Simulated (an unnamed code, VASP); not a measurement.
# BaTe in two plane-wave programs

Aim: how closely do two programs agree when they are given the same cell, functional and k mesh? The cell is taken from a series of VASP runs on this material, whose earlier steps may have relaxed, scaled or displaced it; both programs get it as it stands.

Method: plane waves, with VASP 6.6.1 beside it; single point at LDA, single point at LDA, spin-orbit coupling and band structure at LDA, in the unnamed code.

### 1. The structure

It takes space group Pm-3m (No. 221, cubic). Conventional cell: a = 4.262 Å, b = 4.262 Å, c = 4.262 Å, α = 90.00°, β = 90.00°, γ = 90.00°. Nearest to Ba lie 8 Te at 3.69 Å. Nearest to Te lie 8 Ba at 3.69 Å. Farther neighbours and most contacts between anions are not listed.

### 2. The unnamed code: single point, LDA

The unnamed code runs on its default PAW (the set named soft_2) files.

A single point gives forces, pressure and levels at one fixed geometry, so differences don't come from the geometry; what else differs is listed under the comparison.

Input file input.yaml:

```yaml
crystal:
  lattice:
    - [4.262466, 0.0, 0.0]
    - [0.0, 4.262466, 0.0]
    - [0.0, 0.0, 4.262466]
  atoms:
    - { symbol: Ba, position: [0.0, 0.0, 0.0] }
    - { symbol: Te, position: [0.5, 0.5, 0.5] }
hamiltonian:
  xc: lda
  pseudopotentials: { kind: paw }
kpoints:
  mp_grid: { grid: [6, 6, 6] }
scf:
  occupations: { method: gaussian, width: 0.02 }
  n_extra_bands: 4
output:
  forces: true
  stress: true
  eigenvalues: true
```

Launch:

```bash
$ dft run input.yaml --threads 2 --pin off --max-ram 4608MiB --backend cpu --events-out ev --progress --plain --runs-dir out
```

Numbers of over 12 decimals in the logs are rounded to 6 here.

What it wrote:

```text
scf.n_extra_bands = 4 over 13 filled bands (N_el = 26.0): the run solves 17 bands
Engine: dft, x86_64-unknown-linux-gnu
Pseudopotentials: kind: paw
Pseudopotential: Ba, paw, valence charge 10, recommended cutoff 420 eV (normal), Ba.paw
Pseudopotential: Te, paw, valence charge 16, recommended cutoff 420 eV (normal), Te.paw
Functional definition: SPW92
  exchange = slater_x
  correlation = pw_c
Crystal: 2 atoms, lattice volume = 77.443 Å³
Basis set: ecut = 420 eV, 1503 PW (Γ)
Bands: 17, of which v1, the nominal top of the filled ones, is band 13 counted from 1 (12 counted from 0)
Symmetry: 48 space group operations
Space group: Pm-3m (ITA 221), of the structure as read, at distance tolerance 4.3e-5 Å
k-points: 20 of 216
Non-local potential: Ba, projectors of the file, l = 0: 3, l = 1: 2, l = 2: 2, l = 3: 2
Non-local potential: Te, projectors of the file, l = 0: 2, l = 1: 2, l = 2: 2, l = 3: 2
PAW form: soft (Blöchl's): semilocal exchange-correlation on the pseudo side does not see the compensation charge
PAW frozen core: Ba, regenerated for the run's functional, and the local potential with it (the file was generated under x = pbe(κ = 0.804, μ = 0.219515), c = pbe(β = 0.066725))
PAW frozen core: Te, regenerated for the run's functional, and the local potential with it (the file was generated under x = pbe(κ = 0.804, μ = 0.219515), c = pbe(β = 0.066725))
PAW one-centre angular grid: Ba, 194 points (default); XC on 64 Gauss nodes
PAW one-centre angular grid: Te, 590 points (default); XC on 64 Gauss nodes
Initial density: superposition of atomic densities (neutral atoms: chi_scale 0, normalization atom), corrected by the library's trained network
Initial wavefunctions: pseudopotential atomic-orbital guess
Functional: x = slater, c = lda
SCF iter   1: F=—  HF=-12610.097091 eV  |F-HF|=—  |Δ(HF+E_count)|=         —  Δρ=3.97e-3  dr2=4.48e-3  ethr=1.77e-3  ⟨swp⟩=9.9  Hψ=2278  notcnv=0
preconditioner: auto → Resta (q_TF=auto, 2.275 Å⁻¹)  ε∞=3.1  [insulator: Δε(μ)=0.776 eV  Ē_g=10.968 eV  σ=0.020 eV  W_gap=1.00  n_scr=18 (ndim 8)  ℏωp=15.8 eV  f_vac=0.000  D(μ)=0.00/eV (n_scr^D=0)  ε∞_Penn≈3.1]
SCF iter   2: F=—  HF=-12610.096600 eV  |F-HF|=—  |Δ(HF+E_count)|=   4.91e-4  Δρ=2.01e-3  dr2=1.33e-3  ethr=1.72e-5  ⟨swp⟩=2.5  Hψ=781  notcnv=0
SCF iter   3: F=—  HF=-12610.096868 eV  |F-HF|=—  |Δ(HF+E_count)|=   2.67e-4  Δρ=3.32e-4  dr2=9.30e-5  ethr=5.10e-6  ⟨swp⟩=2.4  Hψ=671  notcnv=0
SCF iter   4: F=—  HF=-12610.096848 eV  |F-HF|=—  |Δ(HF+E_count)|=   1.96e-5  Δρ=1.09e-4  dr2=9.40e-6  ethr=3.58e-7  ⟨swp⟩=2.0  Hψ=600  notcnv=0
SCF iter   5: F=—  HF=-12610.096849 eV  |F-HF|=—  |Δ(HF+E_count)|=   1.41e-6  Δρ=3.49e-5  dr2=1.63e-6  ethr=3.62e-8  ⟨swp⟩=1.1  Hψ=353  notcnv=0
SCF iter   6: F=—  HF=-12610.096849 eV  |F-HF|=—  |Δ(HF+E_count)|=   6.03e-8  Δρ=8.33e-6  dr2=1.44e-7  ethr=6.28e-9  ⟨swp⟩=2.0  Hψ=400  notcnv=0
SCF iter   7: F=-12610.096849 eV  HF=-12610.096849 eV  |F-HF|=1.78e-9  |Δ(HF+E_count)|=   4.58e-8  Δρ=1.07e-6  dr2=2.19e-9  ethr=3.85e-10  ⟨swp⟩=5.8  Hψ=1625  notcnv=0
SCF 1 converged in 7 iterations: F = -12610.096849 eV  dr2 = 2.19e-9
  greatest PAW one-centre occupation: 0.999 electrons in one spin orbital (limit 2), on the Te atom at site 1 (counted from 0), in its partial waves of l = 2
SCF converged after 7 iterations
Free energy (F): -12610.096849 eV
Harris-Foulkes:  -12610.096849 eV  (|F-HF|=1.78e-9)
Internal energy: -12610.096849 eV  (E = F + TS)
E sigma→0 (E₀):  -12610.096849 eV
Fermi energy:    8.464769 eV
--- Per-component energies (eV) ---
  E_band       = -308.751788
  E_kinetic    = 350.002533
  E_local      = -1684.349882  (includes V_loc(G=0)·N_el)
  E_nonlocal   = -244.550722
  E_hartree    = 966.844428
  E_xc         = -291.133677
  E_vxc        = -241.274676  (∫ρ·V_xc dr)
  E_paw        = -9568.264718  (= ΣΔE_a)
  E_vpaw       = -422.269890  (= ΣTr[D̂ρ^β])
  E_aug_tail   = -0.000220  (compensation charges beyond the density's cutoff)
  E_ewald      = -2139.605768
  E_core_change = 0.961177  (= ΣΔE_core)
  E_smearing   = -0.000000  (= −TS)
  E_closure    = -0.000000  (closes the sum)
  Σ components = -12610.096849   (vs F -12610.096849, Δ=0.00e0)
--- Forces (eV/Å), atoms counted from 1 ---
  atom   1  Ba     0.00000000     0.00000000     0.00000000
  atom   2  Te     0.00000000    -0.00000000     0.00000000
  max |Σ_I F_I| component: 5.98e-30 eV/Å
--- Stress (GPa, compression-positive) ---
       -3.314293       0.000000       0.000000
        0.000000      -3.314293       0.000000
        0.000000       0.000000      -3.314293
  P = ⅓ Tr σ = -3.3143 GPa (-33.143 kbar)
--- Band table (eV; the first three rows and the last of 20) ---
  k-point 0: bands = [... 9 lower, -2.3156, 7.7349, 7.7349, 7.7349, 8.8498, 8.8498, 10.2679, 12.6886]
  k-point 1: bands = [... 9 lower, -2.1240, 6.5537, 7.6180, 7.6180, 8.9978, 9.6593, 11.3192, 12.7365]
  k-point 2: bands = [... 9 lower, -1.7560, 5.2505, 7.3873, 7.3873, 9.3698, 11.2325, 12.7620, 12.9634]
  k-point 19: bands = [... 9 lower, -1.4145, 5.2512, 5.2512, 5.2512, 12.7310, 12.7310, 12.7310, 14.3844]
```

Run time: 0.81 s. Hardware: 2 threads of Intel Xeon Platinum 8375C at 2.90GHz (Ice Lake), shared host; peak memory 0.4 GiB.

The column dr2 measures how far the density is from self-consistency, as an energy; F and HF (Harris–Foulkes) agree once it is small.

The run ends at a pressure of -3.31 GPa.

### 3. VASP: single point, LDA

The same cell, functional (in two slightly different forms), mesh and smearing now go to VASP, with its own data sets and cutoff.

Lines of VASP's logs that name or quote its potential files are left out.

Input file INCAR:

```
SYSTEM = BaTe
PREC = Accurate
ENCUT = 400
EDIFF = 1E-08
NELM = 100
ISMEAR = 0
SIGMA = 0.02
LREAL = .FALSE.
ALGO = Normal
GGA = CA
NBANDS = 14
LORBIT = 11
LWAVE = .FALSE.
LCHARG = .FALSE.
KPAR = 4
```

Input file POSCAR:

```
BaTe
1.0
    4.2624660000      0.0000000000      0.0000000000
    0.0000000000      4.2624660000      0.0000000000
    0.0000000000      0.0000000000      4.2624660000
Ba Te
1 1
Direct
    0.0000000000      0.0000000000      0.0000000000
    0.5000000000      0.5000000000      0.5000000000
```

Input file KPOINTS:

```
Automatic mesh
0
Gamma
6 6 6
0 0 0
```

Input file KPOINTS_OPT:

```
points round the band edges
26
Reciprocal
  0.5000000000   0.5000000000   0.0000000000 1
  0.0000000000   0.0000000000   0.0000000000 1
  0.4945728597   0.5000000000   0.0000000000 1
  0.5054271403   0.5000000000   0.0000000000 1
  0.5000000000   0.4945728597   0.0000000000 1
  0.5000000000   0.5054271403   0.0000000000 1
  0.5000000000   0.5000000000  -0.0054271403 1
  0.5000000000   0.5000000000   0.0054271403 1
  0.4796482240   0.5000000000   0.0000000000 1
  0.5203517760   0.5000000000   0.0000000000 1
  0.5000000000   0.4796482240   0.0000000000 1
  0.5000000000   0.5203517760   0.0000000000 1
  0.5000000000   0.5000000000  -0.0203517760 1
  0.5000000000   0.5000000000   0.0203517760 1
 -0.0054271403   0.0000000000   0.0000000000 1
  0.0054271403   0.0000000000   0.0000000000 1
  0.0000000000  -0.0054271403   0.0000000000 1
  0.0000000000   0.0054271403   0.0000000000 1
  0.0000000000   0.0000000000  -0.0054271403 1
  0.0000000000   0.0000000000   0.0054271403 1
 -0.0203517760   0.0000000000   0.0000000000 1
  0.0203517760   0.0000000000   0.0000000000 1
  0.0000000000  -0.0203517760   0.0000000000 1
  0.0000000000   0.0203517760   0.0000000000 1
  0.0000000000   0.0000000000  -0.0203517760 1
  0.0000000000   0.0000000000   0.0203517760 1
```

Potentials, in the order of the species: Ba_sv and Te (LDA family, release 64).

Launch:

```bash
$ mpirun -np 4 vasp_std
```

What it wrote:

```text
[banner, memory and clock lines left out]
running    4 mpi-ranks, on    1 nodes
 distrk:  each k-point on    1 cores,    4 groups
 distr:  one band on    1 cores,    1 groups

 POSCAR found type information on POSCAR BaTe
 POSCAR found :  2 types and       2 ions
 LDA part: xc-table for (Slater(with rela. corr.)+CA(PZ))
 , standard interpolation
 POSCAR, INCAR and KPOINTS ok, starting setup
 FFT: planning ... GRIDC
 FFT: planning ... GRID_SOFT
 FFT: planning ... GRID
 WAVECAR not read
 entering main loop
       N       E                     dE             d eps       ncg     rms          rms(c)
DAV:   1     0.691270332818E+02    0.69127E+02   -0.54799E+03   560   0.787E+02
DAV:   2    -0.523429784184E+01   -0.74361E+02   -0.69185E+02   736   0.147E+02
DAV:   3    -0.934191231255E+01   -0.41076E+01   -0.40812E+01   750   0.373E+01
DAV:   4    -0.946274355542E+01   -0.12083E+00   -0.12081E+00   732   0.657E+00
DAV:   5    -0.946528788121E+01   -0.25443E-02   -0.25443E-02   772   0.806E-01    0.369E+00
DAV:   6    -0.933209689506E+01    0.13319E+00   -0.12032E-01   704   0.201E+00    0.233E+00
DAV:   7    -0.931153123309E+01    0.20566E-01   -0.86237E-02   718   0.165E+00    0.705E-01
DAV:   8    -0.931089806315E+01    0.63317E-03   -0.16177E-02   656   0.678E-01    0.167E-01
DAV:   9    -0.931086460905E+01    0.33454E-04   -0.13378E-03   668   0.224E-01    0.693E-02
DAV:  10    -0.931075683095E+01    0.10778E-03   -0.28705E-04   662   0.111E-01    0.166E-02
DAV:  11    -0.931076512787E+01   -0.82969E-05   -0.74846E-05   712   0.422E-02    0.177E-02
DAV:  12    -0.931075840364E+01    0.67242E-05   -0.14275E-05   686   0.205E-02    0.486E-03
DAV:  13    -0.931075804851E+01    0.35513E-06   -0.15877E-06   688   0.573E-03    0.261E-03
DAV:  14    -0.931075800221E+01    0.46304E-07   -0.14612E-07   744   0.176E-03    0.980E-04
DAV:  15    -0.931075800156E+01    0.64324E-09   -0.14547E-08   620   0.679E-04
   1 F= -.93107580E+01 E0= -.93107580E+01  d E =-.241164E-27
 Start KPOINTS_OPT (optional k-point list driver)
k-point batch [1-20\26]
       N       E                     dE             ncg
DAV:   1    -0.495600396515E+03   -0.63301E+04      560
DAV:   2    -0.199261467492E+04   -0.14970E+04      766
DAV:   3    -0.207300385809E+04   -0.80389E+02      758
DAV:   4    -0.207455837224E+04   -0.15545E+01      738
DAV:   5    -0.207458874519E+04   -0.30373E-01      774
DAV:   6    -0.207458929116E+04   -0.54597E-03      726
DAV:   7    -0.207458931190E+04   -0.20740E-04      730
DAV:   8    -0.207458931272E+04   -0.82635E-06      578
DAV:   9    -0.207458931276E+04   -0.31338E-07      546
DAV:  10    -0.207458931276E+04   -0.20473E-08      484
k-point batch [21-26\26]
       N       E                     dE             ncg
DAV:   1     0.332399944301E+04   -0.28187E+03      168
DAV:   2     0.284975310802E+04   -0.47425E+03      228
DAV:   3     0.282428278635E+04   -0.25470E+02      206
DAV:   4     0.282373312338E+04   -0.54966E+00      210
DAV:   5     0.282372546069E+04   -0.76627E-02      216
DAV:   6     0.282372542850E+04   -0.32193E-04      204
DAV:   7     0.282372542828E+04   -0.21248E-06      216
DAV:   8     0.282372542828E+04   -0.88266E-09      132
```

From OUTCAR (step 3):

```text
ion  position               nearest neighbor table
   1  0.000  0.000  0.000-   2 3.69   2 3.69   2 3.69   2 3.69   2 3.69   2 3.69   2 3.69   2 3.69

  LATTYP: Found a simple cubic cell.
 ALAT       =     4.2624660000

 Subroutine GETGRP returns: Found 48 space group operations
 (whereof 48 operations were pure point group operations)

The static configuration has the point symmetry O_h .

 Found     20 irreducible k-points:

   k-points           NKPTS =     20   k-points in BZ     NKDIM =     20   number of bands    NBANDS=     14

   dimension x,y,z NGX =    28 NGY =   28 NGZ =   28
   dimension x,y,z NGXF=    56 NGYF=   56 NGZF=   56

   ENCUT  =  400.0 eV  29.40 Ry    5.42 a.u.   6.95  6.95  6.95*2*pi/ulx,y,z

   NELECT =      16.0000    total number of electrons

 k-points in reciprocal lattice and weights: Automatic mesh
   0.00000000  0.00000000  0.00000000       0.005
   0.16666667  0.00000000  0.00000000       0.028
   0.33333333  0.00000000  0.00000000       0.028
   0.50000000  0.00000000  0.00000000       0.014
   0.16666667  0.16666667  0.00000000       0.056
   0.33333333  0.16666667  0.00000000       0.111
   0.50000000  0.16666667  0.00000000       0.056
   0.33333333  0.33333333  0.00000000       0.056
   0.50000000  0.33333333  0.00000000       0.056
[...]
0.50000000  0.50000000  0.33333333       0.028
   0.50000000  0.50000000  0.50000000       0.005

 average (electrostatic) potential at core
       1 -35.8314       2 -90.3576

 E-fermi :   3.7662

 k-point     1 :       0.0000    0.0000    0.0000
  band No.  band energies     occupation
    ...
      4      -9.4734      2.00000
      5      -6.8019      2.00000
      6       3.2424      2.00000
      7       3.2424      2.00000
      8       3.2424      2.00000
      9       4.2792      0.00000
     10       4.2792      0.00000
     11       5.7554      0.00000
     12       8.1058      0.00000
     13       8.1058      0.00000
    ...

 k-point     2 :       0.1667    0.0000    0.0000
  band No.  band energies     occupation
    ...
      4      -9.4606      2.00000
      5      -6.6098      2.00000
      6       2.0316      2.00000
      7       3.1124      2.00000
      8       3.1124      2.00000
      9       4.4294      0.00000
     10       5.1245      0.00000
     11       6.8139      0.00000
     12       8.1928      0.00000
     13       8.2151      0.00000
    ...

 k-point     3 :       0.3333    0.0000    0.0000
  band No.  band energies     occupation
    ...
      4      -9.4348      2.00000
      5      -6.2386      2.00000
      6       0.7145      2.00000
      7       2.8592      2.00000
      8       2.8592      2.00000
      9       4.8016      0.00000
     10       6.7385      0.00000
     11       8.2418      0.00000
     12       8.3862      0.00000
     13       8.6311      0.00000
    ...

  Total       -1.3775650     -1.3775650     -1.3775650      0.0000000      0.0000000     -0.0000000
  in kB      -28.4996739    -28.4996739    -28.4996739      0.0000000      0.0000000     -0.0000000
  external PRESSURE =     -28.4996739 kB  Pullay stress =       0.0000000 kB

  energy-cutoff  :      400.00
  volume of cell :       77.44
      direct lattice vectors                 reciprocal lattice vectors
     4.262466000  0.000000000  0.000000000     0.234605977  0.000000000  0.000000000
     0.000000000  4.262466000  0.000000000     0.000000000  0.234605977  0.000000000
     0.000000000  0.000000000  4.262466000     0.000000000  0.000000000  0.234605977

 POSITION                                       TOTAL-FORCE (eV/Angst)
 -----------------------------------------------------------------------------------
      0.00000      0.00000      0.00000         0.000000      0.000000      0.000000
      2.13123      2.13123      2.13123         0.000000      0.000000      0.000000
 -----------------------------------------------------------------------------------
    total drift:                               -0.000000      0.000000      0.000000

  FREE ENERGIE OF THE ION-ELECTRON SYSTEM (eV)
  ---------------------------------------------------
  free  energy   TOTEN  =        -9.3107580016 eV

  energy  without entropy=       -9.3107580016  energy(sigma->0) =       -9.31075800

 total charge
# of ion       s       p       d       tot
------------------------------------------
    1        2.007   5.582   0.266   7.855
    2        1.353   2.088   0.006   3.447
--------------------------------------------------
tot          3.360   7.670   0.272  11.302

[... 3 further parts left out ...]
```

Harder data sets than Ba_sv exist (the GW ones), and pressures, volumes and forces can shift noticeably with them.

### 4. Comparison

Known differences besides the potentials themselves: the two LDA forms differ slightly; the data sets hold 26 valence electrons in the unnamed code (default PAW (the set named soft_2) files) and 16 in VASP; the cutoff is 420 eV in the unnamed code and 400 eV in VASP; VASP's log shows a relativistic correction to its local exchange, the unnamed code's none. Total energies have different zeros and are not compared.

Both answers:

```csv
quantity,unnamed code,VASP,difference
pressure (GPa),-3.31,-2.85,-0.46
gap on the k mesh (eV),0.770,0.661,+0.109
```

A gap on the mesh is an upper bound, since the band edges may lie between its points.

### 5. What the set-up changes

Further runs change the set-up of one program: the unnamed code's method, potentials or start, or VASP's data sets, cutoff or form of LDA. The table gives the unnamed code less VASP for each quantity, since a change that brings one quantity closer may part another.

```csv
run,pressure (GPa),gap on the k mesh (eV)
as above,-0.46,0.11
cores kept as stored,-0.45,0.11
The unnamed code's larger PAW set (cutoff 430 eV),-0.46,0.11
norm-conserving potentials (cutoff 1120 eV),-0.50,0.11
```

Wall times of the further runs, in the table's order: the unnamed code 0.87 s, the unnamed code 1.1 s and the unnamed code 3 s, on 2 threads of Intel Xeon Platinum 8375C at 2.90GHz (Ice Lake), shared host.

### 6. The unnamed code: single point, LDA, spin-orbit coupling

With cell and atoms fixed, the geometry can't cause a difference; cores, projectors, grids and the points listed under the comparison can.

The cell is taken from a series of VASP runs on this material, whose earlier steps may have relaxed, scaled or displaced it; both programs get it as it stands.

input.yaml, the sections that differ from step 2:

```yaml
hamiltonian:
  xc: lda
  pseudopotentials: { kind: paw_fr }
magnetization:
  noncollinear: true
  spin_orbit: true
scf:
  occupations: { method: gaussian, width: 0.02 }
  n_extra_bands: 8
output:
  forces: true
  stress: true
  eigenvalues: true
  write_density: true
  write_potential: true
  elf: true
  volumetric_format: npy
# crystal, kpoints: as in step 2
```

Launch:

```bash
$ dft run input.yaml --threads 2 --pin off --max-ram 4608MiB --backend cpu --events-out ev --progress --plain --runs-dir out
```

What it wrote:

```text
[...]
non-collinear run that drives no moment, with spin-orbit: no starting moment large enough to seed its density (crystal.atoms[].spin), no starting occupations that ask for one, no magnetisation constraint and no magnetic field, so the semilocal B_xc is pinned to zero
Crystal: 2 atoms, lattice volume = 77.443 Å³
Basis set: ecut = 420 eV, 1503 PW (Γ)
[...]
k-point 0: bands = [... 22 lower, 8.0244, 8.0244, 8.0244, 8.0244, 8.8494, 8.8494, 8.8494, 8.8494, ... 4 higher]
  k-point 1: bands = [... 22 lower, 7.4262, 7.4262, 7.8875, 7.8875, 8.9974, 8.9974, 9.6623, 9.6623, ... 4 higher]
  k-point 2: bands = [... 22 lower, 7.1455, 7.1455, 7.6213, 7.6213, 9.3695, 9.3695, 11.2312, 11.2312, ... 4 higher]
  k-point 19: bands = [... 22 lower, 5.3964, 5.3964, 5.3964, 5.3964, 12.3465, 12.3465, 12.9109, 12.9109, ... 4 higher]
[key lines of the parts left out:]
SCF converged after 8 iterations
Magnetization: |M| = 0.0000 μB,  M = (+0.0000, +0.0000, +0.0000) μB
Free energy (F): -12617.287890 eV
Fermi energy:    8.480238 eV
P = ⅓ Tr σ = -3.2930 GPa (-32.930 kbar)
```

The job ended after 4.7 s (2 threads; peak memory 0.6 GiB).

The run ends at a pressure of -3.29 GPa.

(Part 1 of 2 ends here.)

[Lines on the potential files, build, host, timing and source positions are cut from VASP's logs without a mark.]

[Logs are printed without paths, hosts, clocks, repeated set-up lines and the standing remarks that a program may print on its own settings, such as how far it seeks lower states.]

[Hosts, paths, dates, database ids (printed as entryN), source tags and the programs' standing remarks are cut or masked in the printed files.]
